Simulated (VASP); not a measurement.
A run of VASP 6.6.1 is set up as follows.

INCAR

```
PREC     = Accurate       # precision mode
ENCUT    = 600            # plane-wave cutoff, eV
EDIFF    = 1E-6           # SCF threshold, eV
ISMEAR   = -1             # smearing method
SIGMA    = 0.05           # smearing width, eV
LREAL    = F              # projectors in reciprocal space
LASPH    = T              # aspherical terms in the spheres
NELM     = 100            # most SCF steps
ALGO     = Fast           # electronic algorithm
ISIF     = 3              # what is computed and relaxed
LWAVE    = F              # write WAVECAR
LCHARG   = F              # write CHGCAR
GGA      = B5             # functional
ALDAX    = 1.0          
AGGAX    = 1.0          
AGGAC    = 1.0          
ALDAC    = 0.0          
IVDW     = 13             # dispersion correction
VDW_S6   = 1.0          
VDW_S8   = 2.34076671   
VDW_A1   = 0.44488865   
VDW_A2   = 4.0933009    
IBRION   = 2              # ionic algorithm
NSW      = 60             # ionic steps
EDIFFG   = -0.02          # ionic threshold
```

The input KPOINTS:

```
Automatic mesh
0
Gamma
  6 6 6
```

Contents of POSCAR:

```
PbAu2
1.0
    0.0000000000      3.9635000000      3.9635000000
    3.9635000000      0.0000000000      3.9635000000
    3.9635000000      3.9635000000      0.0000000000
Pb Au
2 4
Direct
    0.7500000000      0.7500000000      0.7500000000
    0.5000000000      0.5000000000      0.5000000000
    0.1250000000      0.6250000000      0.1250000000
    0.1250000000      0.1250000000      0.6250000000
    0.6250000000      0.1250000000      0.1250000000
    0.1250000000      0.1250000000      0.1250000000
```

Potentials or basis: VASP PAW PBE potentials, release 64 (Pb_d, Au).

Run with:

```console
$ cat potpaw_PBE.64/Pb_d/POTCAR potpaw_PBE.64/Au/POTCAR > POTCAR
$ mpirun -np 1 vasp_std > vasp.out
```

(1) What does it give for the dispersion energy per atom?

(2) Estimate the space group after relaxing (to 0.05 Å).

(3) What does it give for the relaxed cell?

(4) What does it give for the relaxed volume?

Results:

(1) -1.013 eV.

(2) Fd-3m (No. 227).

(3) a = 5.748 Å, b = 5.748 Å, c = 5.748 Å, α = 60.00°, β = 60.00°, γ = 60.00°.

(4) 22.39 Å³/atom.

Caveat: the PAW data sets were made with another functional, which shifts forces and pressure a little.

The BLYP+D4 cell relaxation behind this (6 atoms in its input) needed 6.4 min (wall time) on one MPI rank of Intel Xeon Platinum 8375C (Ice Lake). The host was shared with other jobs.
